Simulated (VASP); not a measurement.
# MgSi32 (a cell with a defect) in VASP: settings compared, part 2 of 2

VASP 6.6.1.

**4. Single point, PBE**

INCAR reads:

```
SYSTEM = MgSi32
PREC = Accurate ; ENCUT = 520
EDIFF = 1E-6 ; ISMEAR = 0
SIGMA = 0.01 ; LREAL = Auto
LASPH = .TRUE. ; NELM = 120
ALGO = Normal ; ISIF = 2
LWAVE = .FALSE. ; LCHARG = .TRUE.
GGA = PE ; LELF = .TRUE.
LVHAR = .TRUE. ; NBANDS = 87
GGA_COMPAT = .FALSE.
```

KPOINTS reads:

```
Automatic mesh
0
Gamma
  1 1 1
  0.25 0.25 0.25
```

POSCAR reads:

```
MgSi32
1.0
   -5.4697269702      5.4697269702      5.4697269702
    5.4697269702     -5.4697269702      5.4697269702
    5.4697269702      5.4697269702     -5.4697269702
Si Mg
32 1
Direct
    0.0013747349     -0.0000390379      0.2470692012
   -0.0019440114      0.2467958299     -0.0032483686
   -0.0019784057      0.4981950181      0.7452365843
    0.0013677742      0.7485941871      0.4984502000
    0.2483438812     -0.0000808080      0.0000365552
    0.2527977413      0.2512713111      0.7497825532
    0.2484036121      0.5015219735      0.4984215776
    0.2354241346      0.7356465828      0.2340920164
    0.4996599369     -0.0002230293      0.7623890839
    0.4996221916      0.2637815143      0.4982691925
    0.4997881706      0.5015969902      0.2470285611
    0.4997618944      0.7484931538      0.0001017372
    0.7635827623     -0.0002038732      0.4983537046
    0.7511741983      0.2513706238      0.2516191429
    0.7465938240      0.4981230073     -0.0033621618
    0.7511209332      0.7529807818      0.7498269471
    0.0144534727     -0.0000120462      0.4985218075
   -0.0002698785      0.2499255266      0.2484473605
   -0.0152124450      0.4849473505     -0.0165249913
   -0.0002569817      0.7499022629      0.7484144955
    0.2492160364     -0.0000858393      0.2479459742
    0.2498016823      0.2499679899     -0.0015380914
    0.2497439201      0.4999172239      0.7484316407
    0.2492040476      0.7494031724      0.4984117681
    0.4998173445     -0.0000357224      0.0130919209
    0.4996281288      0.2502093767      0.7486758889
    0.4998023782      0.5146289113      0.4984776485
    0.4997110122      0.7494667606      0.2480161116
    0.7501734221     -0.0001121871      0.7488797744
    0.7500860093      0.2502585225      0.4984778968
    0.7497558163      0.4999301818      0.2484128720
    0.7497818772      0.7499090579     -0.0015300030
    0.4994062214     -0.0003811162      0.4982846007
```

Potentials or basis: VASP PAW PBE potentials, release 64 (Si, Mg).

The run is started by

```bash
> cat potpaw_PBE.64/Si/POTCAR potpaw_PBE.64/Mg/POTCAR > POTCAR
> mpirun -np 1 vasp_std > vasp.out
```

Wall time 82 s (1 thread of AMD EPYC 9R45 (Zen 5), shared host); peak memory 0.61 GiB.

Results (log left out):

| Item | Value |
| --- | --- |
| Free energy | -169.7337 eV |
| Pressure | 2.3 GPa |
| Largest force | 0.013 eV/Å |

Forces in eV/Å, atoms in the order of the input:
```
Si   0.001  0.002 -0.006
Si   0.003  0.000  0.004
Si   0.006  0.006 -0.002
Si   0.000 -0.002  0.001
Si  -0.004  0.007  0.004
Si   0.004  0.000 -0.002
Si   0.002  0.000  0.002
Si   0.003  0.004 -0.004
Si   0.006  0.002  0.002
Si   0.008  0.001  0.006
Si   0.003  0.003 -0.006
Si   0.006 -0.006  0.006
Si   0.001  0.008  0.007
Si  -0.006 -0.006 -0.005
Si   0.002  0.001  0.000
Si  -0.004  0.003 -0.003
Si  -0.005 -0.003  0.000
Si   0.001 -0.002  0.001
Si  -0.002  0.000  0.001
Si   0.003 -0.003 -0.001
Si  -0.008  0.003 -0.002
Si  -0.003 -0.003 -0.003
Si  -0.003  0.001  0.000
Si  -0.009 -0.006  0.002
Si   0.006  0.007 -0.010
Si   0.005  0.003  0.000
Si  -0.001 -0.003  0.003
Si   0.000 -0.007 -0.003
Si  -0.004 -0.005  0.001
Si  -0.006 -0.005  0.000
Si  -0.002  0.001  0.001
Si  -0.003 -0.002 -0.002
Mg  -0.002  0.000  0.005
```

Levels at points of the mesh, in eV from the Fermi level:
```tsv
k point	band 61	band 62	band 63	band 64	band 65	band 66	band 67	band 68	band 69	band 70
(0.25, 0.25, 0.25)	-1.91	-1.82	-1.82	-1.82	-0.08	0.20	0.20	0.20	0.34	0.34
```

Caveat: the k points lie up to 0.81 Å⁻¹ apart.

**5. Single point, PBE**

INCAR reads:

```
SYSTEM = MgSi32
  PREC = Accurate
  ENCUT = 520
  EDIFF = 1E-6
  ISMEAR = 0
  SIGMA = 0.01
  LREAL = Auto
  LASPH = .True.
  NELM = 120
  ALGO = Normal
  ISIF = 2
  LWAVE = .False.
  LCHARG = .True.
  GGA = PE
  LELF = .True.
  LVHAR = .True.
  NELECT = 128.0
  NBANDS = 87
  GGA_COMPAT = .False.
```

KPOINTS is that of step 4.

POSCAR reads:

```
MgSi32
1.0
   -5.4697269702      5.4697269702      5.4697269702
    5.4697269702     -5.4697269702      5.4697269702
    5.4697269702      5.4697269702     -5.4697269702
Si Mg
32 1
Direct
   -0.0003185063      0.0005407476      0.2487768753
    0.0028820952      0.2505359708      0.0021055046
    0.0031361135      0.5022261124      0.7504749860
   -0.0003087936      0.7489937938      0.5005628192
    0.2495561978      0.0005408819     -0.0011913626
    0.2514374667      0.2522949567      0.7523285603
    0.2495596262      0.4988491392      0.5003436173
    0.2371630321      0.7364694336      0.2362745906
    0.5013927461      0.0004927947      0.7647728296
    0.5013482363      0.2648724138      0.5005059514
    0.5013358603      0.4989581990      0.2487489504
    0.5013330606      0.7489559460     -0.0011963694
    0.7652666943      0.0004891933      0.5002505409
    0.7530936063      0.2524346892      0.2507156381
    0.7512767919      0.5021823112      0.0021570957
    0.7530392434      0.7506152928      0.7522277088
    0.0120985117      0.0007040195      0.5005607865
    0.0012168072      0.2504979292      0.2504224194
   -0.0094057416      0.4898765408     -0.0102661494
    0.0013171710      0.7504794091      0.7504939343
    0.2475226172      0.0006988957      0.2466397435
    0.2512690852      0.2505748536      0.0005772788
    0.2514792819      0.5005861608      0.7504739943
    0.2473576378      0.7466675586      0.5004699261
    0.5013910285      0.0007502220      0.0114300622
    0.5013261816      0.2544519761      0.7544102844
    0.5013542476      0.5114574444      0.5004502733
    0.5011707037      0.7466587739      0.2464832384
    0.7552616523      0.0005545352      0.7542493164
    0.7552489917      0.2544949946      0.5006046507
    0.7513886553      0.5006893483      0.2505552714
    0.7512913938      0.7505396993      0.0005345141
    0.5011663981      0.0006648587      0.5007606589
```

Potentials or basis: VASP PAW PBE potentials, release 64 (Si, Mg).

The run is started by

```bash
> cat potpaw_PBE.64/Si/POTCAR potpaw_PBE.64/Mg/POTCAR > POTCAR
> mpirun -np 1 vasp_std > vasp.out
```

OUTCAR:

```text
SYSTEM = MgSi32
   PREC = Accurate
   ENCUT = 520
   EDIFF = 1E-6
   ISMEAR = 0
   LREAL = Auto
   LASPH = .True.
   NELM = 120
   ISIF = 2
   GGA = PE
   NELECT = 128.0

 ion  position               nearest neighbor table
   1  1.000  0.001  0.249-  17 2.35  21 2.35  32 2.36  18 2.36
   2  0.003  0.251  0.002-  19 2.35  29 2.35  22 2.36  18 2.36
   3  0.003  0.502  0.750-  19 2.35  30 2.35  20 2.36  23 2.36
   4  1.000  0.749  0.501-  17 2.35  24 2.35  31 2.36  20 2.36
   5  0.250  0.001  0.999-  25 2.35  21 2.35  20 2.36  22 2.36
   6  0.251  0.252  0.752-  17 2.35  26 2.35  22 2.36  23 2.36
   7  0.250  0.499  0.500-  27 2.35  24 2.35  18 2.36  23 2.36
   8  0.237  0.736  0.236-  19 2.34  28 2.44  21 2.44  24 2.44  33 2.50
   9  0.501  0.000  0.765-  25 2.34  29 2.44  24 2.44  26 2.44  33 2.50
  10  0.501  0.265  0.501-  27 2.34  21 2.44  30 2.44  26 2.44  33 2.50
  11  0.501  0.499  0.249-  27 2.35  28 2.35  31 2.36  22 2.36
  12  0.501  0.749  0.999-  25 2.35  28 2.35  23 2.36  32 2.36
  13  0.765  0.000  0.500-  17 2.34  30 2.44  28 2.44  29 2.44  33 2.50
  14  0.753  0.252  0.251-  25 2.35  30 2.35  18 2.36  31 2.36
  15  0.751  0.502  0.002-  19 2.35  26 2.35  31 2.36  32 2.36
  16  0.753  0.751  0.752-  27 2.35  29 2.35  20 2.36  32 2.36
  17  0.012  0.001  0.501-  13 2.34   6 2.35   4 2.35   1 2.35
  18  0.001  0.250  0.250-  14 2.36   7 2.36   2 2.36   1 2.36
  19  0.991  0.490  0.990-   8 2.34   2 2.35   3 2.35  15 2.35
  20  0.001  0.750  0.750-   3 2.36   5 2.36   4 2.36  16 2.36
  21  0.248  0.001  0.247-   5 2.35   1 2.35  10 2.44   8 2.44  33 2.78
  22  0.251  0.251  0.001-   5 2.36  11 2.36   6 2.36   2 2.36
  23  0.251  0.501  0.750-  12 2.36   3 2.36   6 2.36   7 2.36
  24  0.247  0.747  0.500-   4 2.35   7 2.35   9 2.44   8 2.44  33 2.78
  25  0.501  0.001  0.011-   9 2.34  14 2.35   5 2.35  12 2.35
  26  0.501  0.254  0.754-   6 2.35  15 2.35  10 2.44   9 2.44  33 2.77
  27  0.501  0.511  0.500-  10 2.34  11 2.35  16 2.35   7 2.35
  28  0.501  0.747  0.246-  12 2.35  11 2.35   8 2.44  13 2.44  33 2.78
  29  0.755  0.001  0.754-   2 2.35  16 2.35  13 2.44   9 2.44  33 2.78
  30  0.755  0.254  0.501-  14 2.35   3 2.35  13 2.44  10 2.44  33 2.78
  31  0.751  0.501  0.251-  15 2.36   4 2.36  11 2.36  14 2.36
  32  0.751  0.751  0.001-  12 2.36   1 2.36  15 2.36  16 2.36
  33  0.501  0.001  0.501-   9 2.50   8 2.50  10 2.50  13 2.50  26 2.77  24 2.78  29 2.78  21 2.78
                            30 2.78  28 2.78

  LATTYP: Found a body centered cubic cell.
 ALAT       =    10.9394539404

  Lattice vectors:

 A1 = (  -5.4697269702,   5.4697269702,   5.4697269702)
 A2 = (   5.4697269702,  -5.4697269702,   5.4697269702)
 A3 = (   5.4697269702,   5.4697269702,  -5.4697269702)

Analysis of symmetry for initial positions (statically):
=====================================================================
 Subroutine PRICEL returns:
 Original cell was already a primitive cell.

 Routine SETGRP: Setting up the symmetry group for a
 body centered cubic supercell.

 Subroutine GETGRP returns: Found  1 space group operations
 (whereof  1 operations were pure point group operations)
 out of a pool of 48 trial point group operations.

The static configuration has the point symmetry C_1 .

Analysis of symmetry for dynamics (positions and initial velocities):
=====================================================================
 Subroutine PRICEL returns:
 Original cell was already a primitive cell.

 Routine SETGRP: Setting up the symmetry group for a
 body centered cubic supercell.

[... 124 lines left out ...]
   k-points           NKPTS =      1   k-points in BZ     NKDIM =      1   number of bands    NBANDS=     87
   number of dos      NEDOS =    301   number of ions     NIONS =     33
   total plane-waves  NPLWV = 343000
   dimension x,y,z NGX =    70 NGY =   70 NGZ =   70
   dimension x,y,z NGXF=   140 NGYF=  140 NGZF=  140
   ions per type =              32   1
   NGX,Y,Z   is equivalent  to a cutoff of  12.28, 12.28, 12.28 a.u.
   NGXF,Y,Z  is equivalent  to a cutoff of  24.57, 24.57, 24.57 a.u.
 SYSTEM =  MgSi32
   PREC   = accura    normal or accurate (medium, high low for compatibility)
   ISTART =      0    job   : 0-new  1-cont  2-samecut
   ICHARG =      2    charge: 1-file 2-atom 10-const
   ISPIN  =      1    spin polarized calculation?
   LNONCOLLINEAR =      F non collinear calculations
   LSORBIT =      F    spin-orbit coupling
   LASPH  =      T    aspherical Exc in radial PAW
   ENCUT  =  520.0 eV  38.22 Ry    6.18 a.u.  17.62 17.62 17.62*2*pi/ulx,y,z
   NELM   =    120;   NELMIN=  2; NELMDL= -5     # of ELM steps
   EDIFF  = 0.1E-05   stopping-criterion for ELM
   LREAL  =      T    real-space projection
   EDIFFG = 0.1E-04   stopping-criterion for IOM
   NSW    =      0    number of steps for IOM
   IBRION =     -1    ionic relax: 0-MD 1-quasi-New 2-CG
   NFREE  =      0    steps in history (QN), initial steepest desc. (CG)
   ISIF   =      2    stress and relaxation
   ISYM   =      2    0-nonsym 1-usesym 2-fastsym
   POTIM  = 0.5000    time-step for ionic-motion
   TEBEG  =    0.0;   TEEND  =   0.0 temperature during run
   PSTRESS=    0.0 pullay stress
   NELECT =     128.0000    total number of electrons
   NUPDOWN=      -1.0000    fix difference up-down
   EMIN   =  10.00;   EMAX   =-10.00  energy-range for DOS
   EFERMI =   0.00;   METHOD = LEGACY
   ISMEAR =     0;   SIGMA  =   0.01  broadening in eV -4-tet -1-fermi 0-gaus
   EFERMI_NEDOS =   21; number of points for ismear=-14 and -15
   IALGO  =     38    algorithm
   IMIX   =      4    mixing-type and parameters
     AMIX     =   0.40;   BMIX     =  1.00
     AMIX_MAG =   1.60;   BMIX_MAG =  1.00
  volume/ion in A,a.u.               =      19.84       133.86
  Fermi-wavevector in a.u.,A,eV,Ry     =   0.950224  1.795662 12.285041  0.902925
  Thomas-Fermi vector in A             =   2.078580
   LORBIT       =      0    0 simple, 1 ext, 2 COOP (PROOUT), +10 PAW based schemes
   GGA     = PE    functional components
   LHFCALC =     F    Hartree Fock is set to
   AEXX    =    0.0000 exact exchange contribution
   IVDW    =     0    specifies the selected vdW correction
   LEPSILON=     F    determine dielectric tensor
   LRPA    =     F    only Hartree local field effects (RPA)
 non-spin polarized calculation
 Gauss-broadening in eV      SIGMA  =   0.01
  energy-cutoff  :      520.00
  volume of cell :      654.57
 maximum number of plane-waves:     17604
 NGX is ok and might be reduce to    70
   NGX = 35   NGY = 35   NGZ = 35

 number of electron     128.0000003 magnetization

 Free energy of the ion-electron system (eV)
  ---------------------------------------------------
  ext. energy  EPLUGINS =         0.00000000
  ---------------------------------------------------
  free energy    TOTEN  =      -183.33448515 eV

  energy without entropy =     -183.33448515  energy(sigma->0) =     -183.33448515

 E-fermi :   5.2037     XC(G=0):  -9.3476

 val. band max:        5.1154357043   @ k =   0.2500   0.2500   0.2500
 cond. band min:       6.7947978361   @ k =   0.2500   0.2500   0.2500
 fundamental gap:      1.6793621319
 Fermi energy:         5.2036648597

 k-point     1 :       0.2500    0.2500    0.2500
  band No.  band energies     occupation
      1      -5.4577      2.00000
      2      -5.2163      2.00000
      3      -5.2159      2.00000
      4      -5.2156      2.00000
      5      -3.5261      2.00000
      6      -3.4920      2.00000
[... 68 lines left out ...]
     75       7.4210      0.00000
     76       7.4214      0.00000
 [bands above 76 left out]

------------------------ aborting loop because EDIFF is reached ----------------------------------------

  FORCE on cell =-STRESS in cart. coord.  units (eV):
  Direction    XX          YY          ZZ          XY          YZ          ZX
  --------------------------------------------------------------------------------------
  -------------------------------------------------------------------------------------
  Total      -10.9351410    -10.9335554    -10.9352353      0.0155898      0.0000295     -0.0081527
  in kB      -26.7656647    -26.7617837    -26.7658955      0.0381588      0.0000722     -0.0199552
  external PRESSURE =     -26.7644480 kB  Pullay stress =       0.0000000 kB

 VOLUME and BASIS-vectors are now :
 -----------------------------------------------------------------------------
  energy-cutoff  :      520.00
  volume of cell :      654.57
      direct lattice vectors                 reciprocal lattice vectors
    -5.469726970  5.469726970  5.469726970     0.000000000  0.091412241  0.091412241
     5.469726970 -5.469726970  5.469726970     0.091412241  0.000000000  0.091412241
     5.469726970  5.469726970 -5.469726970     0.091412241  0.091412241  0.000000000

 POSITION                                       TOTAL-FORCE (eV/Angst)
 -----------------------------------------------------------------------------------
     -4.10429      6.82577      4.11020         0.002760     -0.001735      0.000427
      1.36612     -1.34308      1.37461        -0.002715      0.004607     -0.001522
      6.83478      1.37501     -1.34070        -0.002366     -0.003649      0.000312
      1.36670      4.10919      6.82689        -0.000657     -0.000371     -0.003634
      4.10116      6.82526     -4.09525         0.001320     -0.000734     -0.000119
      4.11972      4.11034     -1.35975         0.003614     -0.003046      0.002494
[... 25 lines left out ...]
     -0.00119      0.00704      8.21168        -0.003032      0.000838      0.004630
      0.00142      5.47663      0.00586        -0.011692     -0.003131      0.009932
 -----------------------------------------------------------------------------------
    total drift:                               -0.005945     -0.004672     -0.001345

  FREE ENERGIE OF THE ION-ELECTRON SYSTEM (eV)
  ---------------------------------------------------
  free  energy   TOTEN  =      -183.3344851488 eV

  energy  without entropy=     -183.3344851488  energy(sigma->0) =     -183.33448515
```

It took 95 s on 1 thread of AMD EPYC 9R45 (Zen 5), shared host; peak memory 0.63 GiB.

Results:

* Free energy: -183.3345 eV
* Largest force: 0.016 eV/Å

Forces in eV/Å, atoms in the order of the input:
```
Si   0.003 -0.002  0.000
Si  -0.003  0.005 -0.002
Si  -0.002 -0.004  0.000
Si  -0.001  0.000 -0.004
Si   0.001 -0.001  0.000
Si   0.004 -0.003  0.002
Si   0.005  0.000 -0.001
Si   0.002 -0.003 -0.008
Si   0.008  0.000 -0.005
Si   0.004 -0.001  0.002
Si  -0.001 -0.005  0.002
Si   0.001  0.004 -0.005
Si  -0.005  0.013  0.006
Si   0.000  0.000  0.001
Si   0.003 -0.005  0.000
Si   0.004  0.003  0.003
Si   0.001 -0.008 -0.009
Si  -0.001  0.003  0.003
Si   0.005  0.005  0.004
Si   0.002 -0.002  0.003
Si  -0.001 -0.004 -0.003
Si  -0.002  0.000  0.003
Si   0.000 -0.004 -0.001
Si  -0.001  0.003 -0.002
Si  -0.009 -0.006  0.001
Si   0.005  0.002  0.000
Si  -0.005  0.006 -0.010
Si  -0.007  0.002  0.003
Si   0.004  0.007 -0.006
Si   0.002 -0.004  0.005
Si   0.000  0.001  0.000
Si  -0.003  0.001  0.005
Mg  -0.012 -0.003  0.010
```

Caveat: the k points lie up to 0.81 Å⁻¹ apart; the cell carries a net charge on a neutralising background, which shifts energy and pressure; the cell is charged against a uniform background, so pressure and absolute levels hang on convention.
